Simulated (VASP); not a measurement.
# Zone-centre spectra of SnS2 (Berndtite-2T), part 2 of 5

Wanted: which zone-centre modes of SnS2 (Berndtite-2T) show in Raman and infrared light. The cell is of the CdI2 type, one of the forms listed for this formula. The start is a cell from a database of measured crystal structures.

VASP 6.6.1, plane waves and PAW; the level of theory is named at each step.

So far. Step 2 (Relaxation): At LDA, with these data sets, the largest force is down to 1.3e-4 eV/Å, and the volume now lies -3.0 % from that of the session's start. Step 3 (Relaxation): The forces stay under 1e-4 eV/Å, and the volume now lies -3.0 % from that of the session's start. The relaxed cell has a = 3.636, c = 5.701 Å (conventional setting).

The database entry behind the starting cell differs from later determinations by our own check (c about 0.5 % short), so it need not match the best structure at ambient conditions.

**4. Modes at the zone centre**

Level of this step: LDA; plane waves and PAW (Sn_d, S) (VASP).

IBRION = 8 with LEPSILON gives the zone-centre modes, the Born charges and the dielectric tensor by perturbation theory.

Input file INCAR:

```
SYSTEM = SnS2
PREC = Accurate
ENCUT = 400
EDIFF = 1E-08
NELM = 100
ISMEAR = 0
SIGMA = 0.01
LREAL = .FALSE.
ALGO = Normal
GGA = CA
NBANDS = 19
LWAVE = .FALSE.
LCHARG = .FALSE.
KPAR = 2
LEPSILON = .TRUE.
IBRION = 8
NSW = 1
```

Input file POSCAR:

```
SnS2
1.0
    3.6355420478      0.0000000000      0.0000000000
   -1.8177710239      3.1484717700      0.0000000000
    0.0000000000      0.0000000000      5.7009878329
Sn S
1 2
Direct
    0.0000000000      0.0000000000      0.0000000000
    0.6666666667      0.3333333333      0.7424622842
    0.3333333333      0.6666666667      0.2575377158
```

Input file KPOINTS:

```
Automatic mesh
0
Gamma
14 14 8
0 0 0
```

PAW data sets: Sn_d and S (PBE family, release 64).

Started as:

```sh
mpirun -np 2 vasp_std
```

Output:

```text
[... set-up lines as in an earlier step ...]
 entering main loop
       N       E                     dE             d eps       ncg     rms          rms(c)
DAV:   1     0.186451723637E+03    0.18645E+03   -0.10822E+04  6565   0.139E+03
DAV:   2     0.501140493068E+01   -0.18144E+03   -0.17563E+03  6975   0.363E+02
DAV:   3    -0.149589206256E+02   -0.19970E+02   -0.19604E+02  7844   0.111E+02
DAV:   4    -0.156195386700E+02   -0.66062E+00   -0.65939E+00  7867   0.214E+01
DAV:   5    -0.156381472237E+02   -0.18609E-01   -0.18606E-01  9047   0.358E+00    0.832E+00
DAV:   6    -0.151849953853E+02    0.45315E+00   -0.93026E-01  9660   0.118E+01    0.570E+00
DAV:   7    -0.151460983145E+02    0.38897E-01   -0.25568E-01  8406   0.368E+00    0.153E+00
DAV:   8    -0.151421625238E+02    0.39358E-02   -0.24406E-02  8592   0.153E+00    0.662E-01
DAV:   9    -0.151417456004E+02    0.41692E-03   -0.18399E-03  7227   0.339E-01    0.132E-01
DAV:  10    -0.151417346911E+02    0.10909E-04   -0.25874E-04  8041   0.983E-02    0.651E-02
DAV:  11    -0.151417374895E+02   -0.27984E-05   -0.17513E-05  7063   0.276E-02    0.118E-02
DAV:  12    -0.151417376136E+02   -0.12410E-06   -0.11141E-06  8829   0.881E-03    0.603E-03
DAV:  13    -0.151417377125E+02   -0.98861E-07   -0.38360E-07  7841   0.478E-03    0.187E-03
DAV:  14    -0.151417377111E+02    0.13829E-08   -0.52364E-08  7202   0.145E-03
   1 F= -.15141738E+02 E0= -.15141738E+02  d E =-.733865E-50
 Linear response reoptimize wavefunctions to high precision
DAV:   1    -0.151417377115E+02   -0.38290E-09   -0.46865E-09  6984   0.530E-04
DAV:   2    -0.151417377115E+02   -0.31832E-11   -0.17616E-10  4002   0.102E-04
 Linear response G [H, r] |phi>, progress :
  Direction:   1
       N       E                     dE             d eps       ncg     rms
RMM:   1    -0.443853899442E+02   -0.44385E+02    0.10607E+03  7435   0.309E+02
RMM:   2    -0.832337957336E+02   -0.38848E+02   -0.49764E+01 13005   0.425E+01
RMM:   3    -0.838710235794E+02   -0.63723E+00   -0.18577E+00 12736   0.124E+01
RMM:   4    -0.839439117958E+02   -0.72888E-01   -0.20176E-01 13497   0.381E+00
RMM:   5    -0.839505791078E+02   -0.66673E-02   -0.17408E-02 13881   0.150E+00
RMM:   6    -0.839542824298E+02   -0.37033E-02   -0.12066E-02 14081   0.595E-01
RMM:   7    -0.839544515029E+02   -0.16907E-03   -0.17469E-03 14128   0.265E-01
RMM:   8    -0.839546039800E+02   -0.15248E-03   -0.61155E-04 14284   0.112E-01
RMM:   9    -0.839546269627E+02   -0.22983E-04    0.36182E-04 14322   0.502E-02
RMM:  10    -0.839546076669E+02    0.19296E-04   -0.19472E-03 14411   0.231E-02
RMM:  11    -0.839546086249E+02   -0.95804E-06    0.54708E-05 13683   0.114E-02
RMM:  12    -0.839546093534E+02   -0.72847E-06   -0.55065E-06 11767   0.588E-03
RMM:  13    -0.839546109242E+02   -0.15709E-05   -0.17907E-04 10069   0.329E-03
RMM:  14    -0.839546107852E+02    0.13900E-06   -0.15283E-04  9290   0.202E-03
RMM:  15    -0.839545975729E+02    0.13212E-04   -0.85239E-05  8480   0.139E-03
RMM:  16    -0.839546063714E+02   -0.87985E-05   -0.22030E-05  8125   0.108E-03
RMM:  17    -0.839546043695E+02    0.20018E-05   -0.14200E-04  7881   0.908E-04
RMM:  18    -0.839546094838E+02   -0.51143E-05   -0.92492E-05  7810   0.811E-04
RMM:  19    -0.839546016527E+02    0.78311E-05   -0.15315E-05  7568   0.758E-04
RMM:  20    -0.839546085443E+02   -0.68916E-05   -0.14214E-04  7415   0.726E-04
RMM:  21    -0.839546038443E+02    0.47000E-05   -0.66896E-05  7307   0.711E-04
RMM:  22    -0.839546082603E+02   -0.44159E-05   -0.51891E-05  7148   0.700E-04
 Linear response G [H, r] |phi>, progress :
  Direction:   2
       N       E                     dE             d eps       ncg     rms
RMM:   1    -0.481715768205E+02   -0.48172E+02    0.10156E+03  7513   0.306E+02
RMM:   2    -0.811248542922E+02   -0.32953E+02   -0.49717E+01 13059   0.421E+01
RMM:   3    -0.816071510656E+02   -0.48230E+00   -0.18271E+00 12790   0.120E+01
RMM:   4    -0.816731354987E+02   -0.65984E-01   -0.19591E-01 13605   0.367E+00
RMM:   5    -0.816799470327E+02   -0.68115E-02   -0.21175E-02 13913   0.139E+00
RMM:   6    -0.816826618824E+02   -0.27148E-02   -0.10857E-02 14120   0.543E-01
RMM:   7    -0.816826684739E+02   -0.65915E-05   -0.15956E-04 14228   0.242E-01
RMM:   8    -0.816828520466E+02   -0.18357E-03    0.74731E-04 14361   0.988E-02
RMM:   9    -0.816828769693E+02   -0.24923E-04   -0.28975E-04 14478   0.433E-02
RMM:  10    -0.816829018698E+02   -0.24901E-04    0.38649E-04 14458   0.189E-02
RMM:  11    -0.816829051233E+02   -0.32535E-05    0.63778E-04 13627   0.899E-03
RMM:  12    -0.816829023282E+02    0.27952E-05    0.30300E-04 11575   0.441E-03
RMM:  13    -0.816828979790E+02    0.43492E-05    0.45320E-04 10003   0.243E-03
RMM:  14    -0.816828912015E+02    0.67775E-05    0.34259E-04  9204   0.150E-03
RMM:  15    -0.816828852019E+02    0.59995E-05    0.73149E-05  8555   0.106E-03
RMM:  16    -0.816828956636E+02   -0.10462E-04    0.27303E-04  8200   0.841E-04
RMM:  17    -0.816828869795E+02    0.86841E-05    0.23120E-04  7963   0.729E-04
RMM:  18    -0.816828897923E+02   -0.28129E-05    0.33283E-04  7747   0.670E-04
RMM:  19    -0.816828974345E+02   -0.76422E-05    0.19351E-04  7515   0.636E-04
RMM:  20    -0.816828827770E+02    0.14657E-04    0.43523E-04  7306   0.617E-04
RMM:  21    -0.816829134177E+02   -0.30641E-04    0.46454E-05  7134   0.605E-04
RMM:  22    -0.816828814807E+02    0.31937E-04    0.57242E-04  7054   0.598E-04
 Linear response G [H, r] |phi>, progress :
  Direction:   3
       N       E                     dE             d eps       ncg     rms
RMM:   1    -0.552448844344E+02   -0.55245E+02    0.10050E+03  7611   0.309E+02
RMM:   2    -0.823622455325E+02   -0.27117E+02   -0.49715E+01 12976   0.414E+01
RMM:   3    -0.828772999835E+02   -0.51505E+00   -0.19013E+00 12828   0.117E+01
RMM:   4    -0.829324140027E+02   -0.55114E-01   -0.18730E-01 13604   0.363E+00
RMM:   5    -0.829365491749E+02   -0.41352E-02   -0.76775E-03 13898   0.135E+00
RMM:   6    -0.829401674108E+02   -0.36182E-02   -0.79180E-03 14316   0.512E-01
RMM:   7    -0.829402757339E+02   -0.10832E-03    0.34269E-04 14164   0.213E-01
RMM:   8    -0.829404907426E+02   -0.21501E-03   -0.25040E-04 14295   0.837E-02
RMM:   9    -0.829405060764E+02   -0.15334E-04   -0.16205E-06 14334   0.396E-02
RMM:  10    -0.829405190822E+02   -0.13006E-04   -0.36024E-05 14357   0.172E-02
RMM:  11    -0.829405134660E+02    0.56162E-05    0.66216E-05 13320   0.870E-03
RMM:  12    -0.829405175589E+02   -0.40928E-05    0.14622E-05 11213   0.414E-03
RMM:  13    -0.829405154925E+02    0.20664E-05   -0.98322E-06  9932   0.240E-03
RMM:  14    -0.829405173108E+02   -0.18184E-05    0.22521E-05  9250   0.146E-03
[...]
RMM:   8    -0.157664604406E+01   -0.33291E-04   -0.72165E-06 32559   0.190E-02    0.273E-03
RMM:   9    -0.157672112888E+01   -0.75085E-04    0.28185E-06 35515   0.629E-03    0.962E-04
RMM:  10    -0.157670416999E+01    0.16959E-04   -0.25241E-07 34347   0.218E-03    0.319E-04
RMM:  11    -0.157669789335E+01    0.62766E-05   -0.33827E-07 35435   0.752E-04    0.763E-05
RMM:  12    -0.157669856399E+01   -0.67064E-06    0.34518E-07 29862   0.278E-04    0.371E-05
RMM:  13    -0.157669755995E+01    0.10040E-05   -0.20207E-07 19896   0.130E-04    0.136E-05
RMM:  14    -0.157669723986E+01    0.32009E-06   -0.70628E-08 15044   0.842E-05    0.338E-06
 change of polarisation eV/A/(eV/A) component  2 :    -0.399     2.989     0.000
 dielectric tensor                  component  2 :    -1.106     9.287     0.000
 Linear response to external field, progress :
  Direction:   3
       N       E                     dE             d eps       ncg     rms          rms(c)
RMM:   1    -0.699236739186E+00   -0.69924E+00    0.24173E-01  8679   0.945E+00
RMM:   2    -0.162535900740E+01   -0.92612E+00   -0.20332E-01 13011   0.234E+00    0.313E+00
RMM:   3    -0.126021722331E+01    0.36514E+00   -0.45184E-01 11938   0.260E+00    0.134E+00
RMM:   4    -0.126371796286E+01   -0.35007E-02   -0.33950E-02 12857   0.910E-01    0.795E-01
RMM:   5    -0.128250891133E+01   -0.18791E-01   -0.14080E-02 11641   0.612E-01    0.138E-01
RMM:   6    -0.128311814925E+01   -0.60924E-03   -0.10847E-03 13161   0.199E-01    0.615E-02
RMM:   7    -0.128704731738E+01   -0.39292E-02   -0.29576E-04 12297   0.921E-02    0.262E-02
RMM:   8    -0.128694685012E+01    0.10047E-03   -0.15714E-05 13014   0.271E-02    0.146E-02
RMM:   9    -0.128703808431E+01   -0.91234E-04   -0.33160E-06 13235   0.117E-02    0.161E-03
RMM:  10    -0.128700683759E+01    0.31247E-04   -0.21479E-06 13355   0.399E-03    0.142E-03
RMM:  11    -0.128701881619E+01   -0.11979E-04   -0.29190E-06 12944   0.126E-03    0.945E-04
RMM:  12    -0.128702123282E+01   -0.24166E-05   -0.96944E-07 13481   0.780E-04    0.106E-04
RMM:  13    -0.128702208529E+01   -0.85247E-06   -0.21559E-07 12168   0.253E-04    0.494E-05
RMM:  14    -0.128702215416E+01   -0.68869E-07    0.47300E-07  9195   0.112E-04    0.781E-06
 change of polarisation eV/A/(eV/A) component  3 :    -0.133    -0.333     2.457
 dielectric tensor                  component  3 :    -0.367    -0.923     7.814
 Linear response DOF=           4
 Linear response progress:
  Degree of freedom:   1/  4
       N       E                     dE             d eps       ncg     rms          rms(c)
RMM:   1    -0.208233249546E+00   -0.20823E+00    0.10481E+00 19441   0.144E+01
RMM:   2    -0.213747122396E+00   -0.55139E-02   -0.15097E-02 29508   0.982E-01    0.914E-02
RMM:   3    -0.213734948131E+00    0.12174E-04   -0.11010E-03 31530   0.242E-01    0.515E-02
RMM:   4    -0.213534377189E+00    0.20057E-03   -0.83326E-05 32928   0.739E-02    0.162E-02
RMM:   5    -0.213500812448E+00    0.33565E-04   -0.92258E-06 33460   0.225E-02    0.526E-03
RMM:   6    -0.213509604192E+00   -0.87917E-05   -0.11576E-06 35389   0.796E-03    0.184E-03
RMM:   7    -0.213513353829E+00   -0.37496E-05   -0.38084E-07 34785   0.279E-03    0.981E-04
RMM:   8    -0.213515903032E+00   -0.25492E-05    0.12648E-08 34763   0.120E-03    0.803E-05
RMM:   9    -0.213515046249E+00    0.85678E-06    0.79209E-08 34969   0.508E-04    0.624E-05
RMM:  10    -0.213514813143E+00    0.23311E-06    0.24772E-08 35346   0.247E-04    0.182E-05
RMM:  11    -0.213514819665E+00   -0.65224E-08    0.21541E-08 36171   0.122E-04    0.114E-05
 first order change of Fermi-energy  -0.23067E-04
 force on displaced ion       1 direction 1 :  -6.404   0.000   0.000
 Born effective charge ion    1 direction 1 :   4.922   0.000   0.000
 Linear response progress:
  Degree of freedom:   2/  4
       N       E                     dE             d eps       ncg     rms          rms(c)
RMM:   1    -0.224377095604E+00   -0.22438E+00    0.11372E+00  7743   0.150E+01
RMM:   2    -0.228562940193E+00   -0.41858E-02   -0.15985E-02 11668   0.960E-01    0.206E-01
RMM:   3    -0.227652006904E+00    0.91093E-03   -0.86140E-04 12319   0.275E-01    0.123E-01
RMM:   4    -0.227055424097E+00    0.59658E-03   -0.29286E-04 12656   0.112E-01    0.397E-02
RMM:   5    -0.226842143309E+00    0.21328E-03   -0.66904E-05 12772   0.533E-02    0.117E-02
RMM:   6    -0.226835764501E+00    0.63788E-05   -0.89155E-06 13565   0.175E-02    0.497E-03
RMM:   7    -0.226866945288E+00   -0.31181E-04   -0.16596E-06 12893   0.731E-03    0.865E-04
RMM:   8    -0.226865066270E+00    0.18790E-05   -0.25480E-07 12913   0.225E-03    0.605E-04
RMM:   9    -0.226868325907E+00   -0.32596E-05   -0.19943E-07 13649   0.734E-04    0.554E-05
RMM:  10    -0.226867958465E+00    0.36744E-06   -0.29721E-08 13672   0.288E-04    0.661E-05
RMM:  11    -0.226868321622E+00   -0.36316E-06    0.10532E-09 13743   0.122E-04    0.623E-06
RMM:  12    -0.226868315793E+00    0.58285E-08    0.14210E-08 13969   0.575E-05    0.127E-05
 first order change of Fermi-energy   0.31743E-04
 force on displaced ion       1 direction 3 :   0.000  -0.000 -17.353
 Born effective charge ion    1 direction 3 :   0.000   0.000   2.119
 Linear response progress:
  Degree of freedom:   3/  4
       N       E                     dE             d eps       ncg     rms          rms(c)
RMM:   1    -0.102973628657E+00   -0.10297E+00    0.12317E-02 69073   0.191E+00
RMM:   2    -0.102273145593E+00    0.70048E-03   -0.23087E-03 52370   0.359E-01    0.117E-01
RMM:   3    -0.102660833570E+00   -0.38769E-03   -0.41012E-04 57850   0.114E-01    0.524E-02
RMM:   4    -0.102987502372E+00   -0.32667E-03   -0.87674E-05 57802   0.558E-02    0.118E-02
RMM:   5    -0.102984788375E+00    0.27140E-05   -0.67935E-06 60324   0.161E-02    0.536E-03
RMM:   6    -0.102967925158E+00    0.16863E-04   -0.45290E-07 60349   0.433E-03    0.279E-03
RMM:   7    -0.102974582102E+00   -0.66569E-05   -0.57385E-07 61545   0.156E-03    0.542E-04
RMM:   8    -0.102973980410E+00    0.60169E-06    0.20291E-06 65575   0.505E-04    0.175E-04
RMM:   9    -0.102973459726E+00    0.52068E-06    0.44861E-07 61555   0.168E-04    0.587E-05
RMM:  10    -0.102973641088E+00   -0.18136E-06    0.14615E-07 63419   0.745E-05    0.456E-06
RMM:  11    -0.102973646491E+00   -0.54027E-08    0.18853E-07 65202   0.348E-05    0.239E-06
RMM:  12    -0.102973638261E+00    0.82295E-08    0.56486E-08 58635   0.211E-05    0.103E-06
 first order change of Fermi-energy   0.22129E-04
 force on displaced ion       2 direction 1 :  -4.285   0.000   0.000
 Born effective charge ion    2 direction 1 :  -2.461  -0.001  -0.000
 Linear response progress:
  Degree of freedom:   4/  4
       N       E                     dE             d eps       ncg     rms          rms(c)
RMM:   1    -0.125779073775E+00   -0.12578E+00    0.60218E-04 14604   0.203E+00
RMM:   2    -0.122359914599E+00    0.34192E-02   -0.28795E-03 11572   0.317E-01    0.166E-01
RMM:   3    -0.122284913837E+00    0.75001E-04   -0.33900E-04 12338   0.102E-01    0.717E-02
RMM:   4    -0.122329865898E+00   -0.44952E-04   -0.67106E-05 12582   0.487E-02    0.284E-02
RMM:   5    -0.122362759882E+00   -0.32894E-04   -0.17447E-05 12464   0.237E-02    0.753E-03
RMM:   6    -0.122355078467E+00    0.76814E-05   -0.15034E-06 12691   0.673E-03    0.211E-03
RMM:   7    -0.122356691439E+00   -0.16130E-05   -0.36604E-08 12485   0.180E-03    0.807E-04
RMM:   8    -0.122359452607E+00   -0.27612E-05    0.20573E-08 12838   0.688E-04    0.157E-04
RMM:   9    -0.122359276157E+00    0.17645E-06    0.39982E-07 12659   0.263E-04    0.692E-05
RMM:  10    -0.122359143222E+00    0.13293E-06   -0.72364E-08 13323   0.103E-04    0.134E-05
RMM:  11    -0.122359140212E+00    0.30106E-08   -0.23996E-07 13722   0.425E-05    0.507E-06
RMM:  12    -0.122359140084E+00    0.12749E-09   -0.67018E-08 13322   0.259E-05    0.202E-06
 first order change of Fermi-energy   0.13406E+01
 force on displaced ion       2 direction 3 :   0.000  -0.000  -9.919
 Born effective charge ion    2 direction 3 :   0.000  -0.000  -1.063
 Born effective charges drift removed
 Linear response finished
```

Wall time 14 min (2 MPI ranks of Intel Xeon Platinum 8488C (Sapphire Rapids), shared host); peak memory 2.6 GiB; 25 min of CPU time.

(Continued in part 3 of 5.)

[Lines on the potential files, build, host, timing and source positions are cut from VASP's logs without a mark.]

[Logs are printed without paths, hosts, clocks, repeated set-up lines and the standing remarks that a program may print on its own settings, such as how far it seeks lower states.]

[Hosts, paths, dates, database ids (printed as entryN), source tags and the programs' standing remarks are cut or masked in the printed files.]
